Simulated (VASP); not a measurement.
A run of VASP 6.6.1:

The input INCAR:

```
PREC = Accurate ; ENCUT = 520
EDIFF = 1E-8 ; ISMEAR = -5
SIGMA = 0.05 ; LREAL = F
LASPH = T ; NELM = 80
ALGO = Normal ; ISIF = 2
LWAVE = F ; LCHARG = F
GGA = PS ; IVDW = 11
LEFG = T
```

File KPOINTS:

```
regular mesh
0
Gamma
  7 7 7
```

POSCAR

```
ScGe
1.0
    2.0048454203     -5.0508365081      0.0000000000
    2.0048454203      5.0508365081      0.0000000000
    0.0000000000      0.0000000000      3.7749544100
Ge Sc
2 2
Cartesian
    2.0048454203      0.9041721639      2.8312158075
    2.0048454203     -0.9041721639      0.9437386025
    2.0048454203      3.6670009474      2.8312158075
    2.0048454203     -3.6670009474      0.9437386025
```

Potentials or basis: VASP PAW PBE potentials, release 54 (Ge_d, Sc_sv).

The run is started by

```console
$ cat potpaw_PBE.54/Ge_d/POTCAR potpaw_PBE.54/Sc_sv/POTCAR > POTCAR
$ mpirun -np 1 vasp_std > vasp.out
```

Hardware: 1 thread of Intel(R) Xeon(R) Platinum 8488C (Sapphire Rapids), with other jobs on the host.

Problem. Estimate the wall time of this run.

Solution. Wall time 2.3 min on 1 thread of Intel(R) Xeon(R) Platinum 8488C (Sapphire Rapids) (shared host), peak memory 0.29 GiB. Counts: scf iterations 18, k points 64.
